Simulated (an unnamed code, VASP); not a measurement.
## BAs in two plane-wave programs

One calculation is typed for both programs; each brings its own data sets. How far apart do they land? The cell is taken from a series of runs on this material, whose earlier steps may have relaxed, scaled, displaced or heated it; both programs get it as it stands.

Calculated with the unnamed code; plane waves, with VASP 6.6.1 beside it; r2SCAN.

### 1. The starting structure

It takes space group F-43m (No. 216, cubic). Conventional cell: a = 4.784 Å, b = 4.784 Å, c = 4.784 Å, α = 90.00°, β = 90.00°, γ = 90.00°. Nearest to B lie 4 As at 2.07 Å. Nearest to As lie 4 B at 2.07 Å. Farther neighbours are not listed.

### 2. The unnamed code: zone-centre phonons, r2SCAN

The unnamed code runs on its default PAW (the set named soft_2) files.

Second derivatives magnify differences that forces hide, and they need a tight electronic threshold.

Contents of input.yaml:

```yaml
crystal:
  lattice:
    - [0.0, 2.3919171792, 2.3919171792]
    - [2.3919171792, 0.0, 2.3919171792]
    - [2.3919171792, 2.3919171792, 0.0]
  atoms:
    - { symbol: B, position: [0.0, 0.0, 0.0] }
    - { symbol: As, position: [0.25, 0.25, 0.25] }
kpoints:
  mp_grid: { grid: [6, 6, 6] }
hamiltonian:
  xc: r2scan
scf:
  occupations: { method: fixed }
output:
  eigenvalues: true
phonons:
  method: fd
  dielectric: true
  qmesh: [6, 6, 6]
  temperatures: { t_max: 1000, t_step: 50 }
  qpath:
    path:
      - [[0.0, 0.0, 0.0], [0.5, 0.0, 0.5], [0.5, 0.25, 0.75], [0.375, 0.375, 0.75], [0.0, 0.0, 0.0], [0.5, 0.5, 0.5], [0.625, 0.25, 0.625], [0.5, 0.25, 0.75], [0.5, 0.5, 0.5], [0.375, 0.375, 0.75]]
      - [[0.625, 0.25, 0.625], [0.5, 0.0, 0.5]]
    npoints: 10
  third_order: { supercell: [3, 3, 3], pair_cutoff: 4.117 }
  lattice_thermal_conductivity:
    qmesh: [23, 23, 23]
    temperatures: [100.0, 150.0, 200.0, 300.0, 400.0, 500.0, 600.0, 800.0]
    isotope_mass_variance: [{ species: As, variance: 0.0 }, { species: B, variance: 0.001354 }]
    solution: relaxation_time
```

Launch:

```sh
dft run input.yaml --threads 18 --pin off --max-ram 92160MiB --backend cuda --events-out ev --progress --plain --runs-dir out
```

Numbers of over 12 decimals in the logs are rounded to 6 here.

Output:

```text
Warning: phonons: the dynamical matrix that this run interpolates holds no multipole term above the dipole-dipole one, and a site of this crystal is no centre of inversion, so its interpolated transverse optical and acoustic branches and sound speeds can stay off near Gamma, and the density of states and the thermodynamics with them. What a run solves at a wave vector of phonons.qpoints, Gamma apart, where the deck admits one, is free of this, and under fd what a larger phonons.supercell samples
Warning: phonons.dielectric: true without phonons.rigid_motions: the static dielectric tensor ε⁰ will be withheld (ε∞, Z* and the rows of modes are given); for a crystal or a slab, whose only rigid motions are the translations, set phonons.rigid_motions: translations
Engine: dft, aarch64-unknown-linux-gnu
Pseudopotentials: kind: paw
Pseudopotential: B, paw, valence charge 3, recommended cutoff 500 eV (meta_gga), B.paw
Pseudopotential: As, paw, valence charge 15, recommended cutoff 500 eV (meta_gga), As.paw
Functional definition: r2SCAN
  parameter k0 = 0.174
  parameter k1 = 0.065
  parameter a1 = 4.9479
  exchange = r2scan_x(k0 = k0, k1 = k1, a1 = a1)
  correlation = r2scan_c
[...]
Crystal: 12 atoms, lattice volume = 164.218 Å³
Basis set: ecut = 500 eV, 4207 PW (Γ), FFT grids on a1, −a1+a2+a3, −a1+a3, exchange–correlation on 125×320×225 points (125 copies of the dense FFT grid, shifted against one another)
Bands: 66, of which v1, the nominal top of the filled ones, is band 54 counted from 1 (53 counted from 0)
Symmetry: 12 space group operations
k-points: 16 of 36 (time reversal used)
Non-local potential: B, projectors of the file, l = 0: 2, l = 1: 2, l = 2: 1
Non-local potential: As, projectors of the file, l = 0: 2, l = 1: 2, l = 2: 3, l = 3: 1
PAW form: soft (Blöchl's): semilocal exchange-correlation on the pseudo side does not see the compensation charge
PAW frozen core: B, regenerated for the run's functional (the file was generated under x = pbe(κ = 0.804, μ = 0.219515), c = pbe(β = 0.066725))
PAW frozen core: As, regenerated for the run's functional (the file was generated under x = pbe(κ = 0.804, μ = 0.219515), c = pbe(β = 0.066725))
PAW one-centre angular grid: B, 302 points (default); XC on 160 Gauss nodes
PAW one-centre angular grid: As, 590 points (default); XC on 160 Gauss nodes
Initial density: handed on by an earlier stage of this run
Initial wavefunctions: those handed on with the density
[...]
Functional: x = r2scan, c = r2scan; τ floored in thin density (d = 2e-4 eV/Å³)
SCF iter   1: F=—  HF=-30127.939386 eV  |F-HF|=—  |Δ(HF+E_count)|=         —  Δρ=2.05e-7  dr2=5.50e-11  dr2_τ=2.04e-12  ethr=1.00e-12  ⟨swp⟩=3.0  Hψ=2710  notcnv=0
preconditioner: auto → Resta (q_TF=auto, 2.544 Å⁻¹)  ε∞=4.2  [insulator: Δε(μ)=1.468 eV  Ē_g=11.168 eV  n_scr=48 (ndim 8)  ℏωp=20.1 eV  f_vac=0.002  ε∞_Penn≈4.2]
SCF iter   2: F=-30127.939386 eV  HF=-30127.939386 eV  |F-HF|=7.28e-12  |Δ(HF+E_count)|=  2.91e-11  Δρ=1.20e-7  dr2=1.92e-11  dr2_τ=5.22e-13  ethr=1.00e-12  ⟨swp⟩=3.9  Hψ=2432  notcnv=0
SCF 1 converged in 2 iterations: F = -30127.939386 eV  dr2 = 1.92e-11
  greatest PAW one-centre occupation: 0.999 electrons in one spin orbital (limit 2), on the As atom at site 11 (counted from 0), in its partial waves of l = 2
[...]
SCF 2 converged in 2 iterations: F = -30127.939386 eV  dr2 = 7.85e-12
[...]
Crystal: 2 atoms, lattice volume = 27.370 Å³
Basis set: ecut = 500 eV, 725 PW (Γ), exchange–correlation on 100×100×100 points (64 copies of the dense FFT grid, shifted against one another)
Bands: 13, of which v1, the nominal top of the filled ones, is band 9 counted from 1 (8 counted from 0)
Symmetry: 24 space group operations
k-points: 46 of 216 (irreducible under 4 space group operations, time reversal used)
[...]
eigensolver tolerance schedule: the retry pair's looser diagonalisation over-reported the residual by 713220.74 of it (diagonalisation noise at an unbounded share of the residual, at the tolerance the schedule requests for it); recorded, not acted on — ethr = c·dr2/N_el stays at c = 1.0e-1
[...]
SCF 3 converged in 2 iterations: F = -5021.323230 eV  dr2 = 2.39e-12
[...]
SCF 8 converged in 7 iterations: F = -30127.939327 eV  dr2 = 1.39e-12
[...]
SCF 16 converged in 7 iterations: F = -30127.939334 eV  dr2 = 7.31e-13
[...]
SCF 24 converged in 2 iterations: F = -30127.939386 eV  dr2 = 1.92e-11
[...]
SCF 32 converged in 3 iterations: F = -30127.939327 eV  dr2 = 2.25e-12
[...]
SCF 40 converged in 7 iterations: F = -30127.939327 eV  dr2 = 6.64e-13
[...]
SCF 48 converged in 3 iterations: F = -30127.939318 eV  dr2 = 3.47e-12
[...]
SCF 56 converged in 7 iterations: F = -30127.939324 eV  dr2 = 1.03e-12
[...]
SCF 64 converged in 3 iterations: F = -30127.939323 eV  dr2 = 5.68e-12
[...]
SCF 72 converged in 7 iterations: F = -30127.939327 eV  dr2 = 5.53e-12
[...]
SCF 80 converged in 7 iterations: F = -135575.708526 eV  dr2 = 3.59e-10
[...]
SCF 88 converged in 7 iterations: F = -135575.712281 eV  dr2 = 2.66e-10
[...]
SCF 96 converged in 7 iterations: F = -135575.708945 eV  dr2 = 3.37e-10
[...]
SCF 104 converged in 7 iterations: F = -135575.710494 eV  dr2 = 3.38e-10
[...]
SCF 112 converged in 7 iterations: F = -135575.711442 eV  dr2 = 2.72e-10
[...]
SCF 120 converged in 7 iterations: F = -135575.710618 eV  dr2 = 2.91e-10
[...]
SCF 128 converged in 7 iterations: F = -135575.708945 eV  dr2 = 3.43e-10
[...]
SCF 136 converged in 7 iterations: F = -135575.709676 eV  dr2 = 5.50e-10
[...]
SCF 144 converged in 7 iterations: F = -135575.709274 eV  dr2 = 6.23e-10
[...]
SCF 152 converged in 7 iterations: F = -135575.710482 eV  dr2 = 3.81e-10
[...]
SCF 160 converged in 7 iterations: F = -135575.708837 eV  dr2 = 4.79e-10
[...]
SCF 168 converged in 7 iterations: F = -135575.710618 eV  dr2 = 2.92e-10
[...]
SCF converged after 2 iterations
[...]
symmetry images taken by strict's conditions (phonons.symmetry_images: auto; settled by no image being taken that strict refuses)
  supercell 9 (6 cells, vectors [1, 0, 0], [0, 1, -1], [0, 0, 6] in multiples of the cell's): 3 displaced members by 0.0025 Å; free energy -30127.939386 eV; taken off its force constants: by the sum rule 3.3e-4, by the symmetrisation 4.1e-5 eV/Å²; Γ matrix within 1.9e-4 eV/Å² of supercell 1's
  symmetry images taken by strict's conditions (phonons.symmetry_images: auto; settled by no image being taken that strict refuses)
  supercell 10 (6 cells, vectors [1, 0, 0], [0, 1, 0], [0, 0, 6] in multiples of the cell's): 4 displaced members by 0.0025 Å; free energy -30127.939386 eV; taken off its force constants: by the sum rule 1.6e-4, by the symmetrisation 5.7e-5 eV/Å²; Γ matrix within 9.3e-5 eV/Å² of supercell 1's
  symmetry images taken by strict's conditions (phonons.symmetry_images: auto; settled by no image being taken that strict refuses)
  q = [0.0000, 0.0000, 0.0000] (star 1, supercell 1; hermiticity 1.64e-16, symmetrization 3.52e-7): -0.00 0.00 0.00 699.11 699.11 699.11
  q = [0.0000, 0.0000, 0.1667] (star 8, supercell 10; hermiticity 1.51e-16, symmetrization 3.95e-16): 87.38 87.38 158.04 686.91 686.91 704.32
  q = [0.0000, 0.0000, 0.3333] (star 8, supercell 1; hermiticity 1.69e-16, symmetrization 3.60e-6): 132.22 132.22 272.39 673.18 673.18 706.27
  q = [0.0000, 0.0000, -0.5000] (star 4, supercell 3; hermiticity 9.89e-17, symmetrization 1.36e-6): 143.61 143.61 313.20 669.52 669.52 707.26
  q = [0.0000, 0.1667, 0.1667] (star 6, supercell 9; hermiticity 4.30e-16, symmetrization 3.87e-16): 114.91 114.91 164.98 673.60 673.60 711.45
  q = [0.0000, 0.1667, 0.3333] (star 24, supercell 4; hermiticity 5.23e-16, symmetrization 3.31e-16): 151.91 173.40 243.04 656.06 657.76 709.93
  q = [0.0000, 0.1667, -0.5000] (star 24, supercell 1; hermiticity 2.96e-16, symmetrization 3.28e-16): 166.75 199.95 295.33 646.84 652.86 705.74
  q = [0.0000, 0.1667, -0.3333] (star 24, supercell 5; hermiticity 1.47e-16, symmetrization 1.83e-16): 162.43 197.96 281.76 650.39 656.59 701.70
  q = [0.0000, 0.1667, -0.1667] (star 12, supercell 2; hermiticity 3.70e-16, symmetrization 1.75e-16): 130.67 164.55 212.45 666.63 672.50 699.71
  q = [0.0000, 0.3333, 0.3333] (star 6, supercell 5; hermiticity 2.03e-16, symmetrization 3.32e-6): 180.07 180.07 282.55 639.17 639.17 728.26
  q = [0.0000, 0.3333, -0.5000] (star 24, supercell 6; hermiticity 1.30e-16, symmetrization 4.94e-16): 191.74 226.76 299.07 628.06 632.73 720.96
  q = [0.0000, 0.3333, -0.3333] (star 12, supercell 2; hermiticity 4.52e-16, symmetrization 1.75e-16): 188.12 266.25 272.59 627.75 637.85 707.86
  q = [0.0000, -0.5000, -0.5000] (star 3, supercell 1; hermiticity 9.67e-17, symmetrization 3.79e-6): 198.83 198.83 323.49 626.85 626.85 736.88
  q = [0.1667, 0.3333, -0.5000] (star 24, supercell 7; hermiticity 2.19e-16, symmetrization 2.14e-16): 194.42 218.73 269.62 637.68 641.67 706.46
  q = [0.1667, 0.3333, -0.3333] (star 24, supercell 3; hermiticity 1.81e-16, symmetrization 3.51e-16): 206.75 244.90 281.08 628.71 635.61 703.84
  q = [0.1667, -0.5000, -0.3333] (star 12, supercell 8; hermiticity 1.39e-16, symmetrization 6.12e-17): 223.25 236.20 293.88 623.55 627.06 711.72
  joined force constants: q→R imaginary residual 3.80e-19
  density of states and harmonic sums: on the 24×24×24 q-mesh, interpolated from the force constants of a 6×6×6 supercell (with the dipole–dipole term)
  largest difference from the sums on the solved wave vectors: F 3.30e-3 eV, S 4.48e-6 and C_V 1.18e-6 eV/K
  zero-point energy: 0.163764 eV/cell   skipped modes (ω ≤ 0): 3   left out of the sums: 3.62e-5 of the cell's modes: C_V's classical limit lies that fraction below 3 k_B per atom; for a crystal, a wire or a layer, F and S can be off by more, and a phonons.interpolated_qmesh denser along its periods is the remedy for the sampling
--- Third-order force constants: 101 member SCFs in a 3×3×3 supercell (pair cutoff 4.117 Å, amplitude 0.03 Å, SCF threshold 1.00e-9 eV, Σ member SCF iterations 708) ---
  symmetry images taken by strict's conditions (phonons.symmetry_images: auto; settled by no image being taken that strict refuses)
  sum-rule residual: 6.256e-1 → 2.762e-14 eV/Å³; symmetrization residual: 1.800e-2 eV/Å³; largest sum-rule correction relative to its orbit: 3.228e-1, on the orbit of the block of home site 0 with site 1 of cell (-1, -1, 0) and site 1 of cell (-1, -1, 0), whose norm before the correction was 3.580e-1 eV/Å³
--- Lattice thermal conductivity: 23×23×23 mesh (364 irreducible points), tetrahedron method ---
  three-phonon and isotope scattering only; four-phonon, boundary and, in a metal, phonon-electron scattering are left out
  each conductivity is what the modes' populations carry and what the coherences between them add
  conductivity (a third of the tensor's trace), W/(m K), in the relaxation-time approximation:
       T (K)   relaxation time
      100.00         3183.1272
      150.00         2720.6688
      200.00         2337.1635
      300.00         1787.2687
      400.00         1435.5876
      500.00         1196.6597
      600.00         1024.9462
      800.00          795.6112
```

Elapsed: 2.2 min, on 1 × NVIDIA GB200 with 18 threads of Arm Neoverse V2, shared host; peak memory 1.8 GiB.

(Part 1 of 2 ends here.)

[Lines on the potential files, build, host, timing and source positions are cut from VASP's logs without a mark.]

[Logs are printed without paths, hosts, clocks, repeated set-up lines and the standing remarks that a program may print on its own settings, such as how far it seeks lower states.]

[Hosts, paths, dates, database ids (printed as entryN), source tags and the programs' standing remarks are cut or masked in the printed files.]

[VASP runs that did not converge can be left out without a line of their own.]
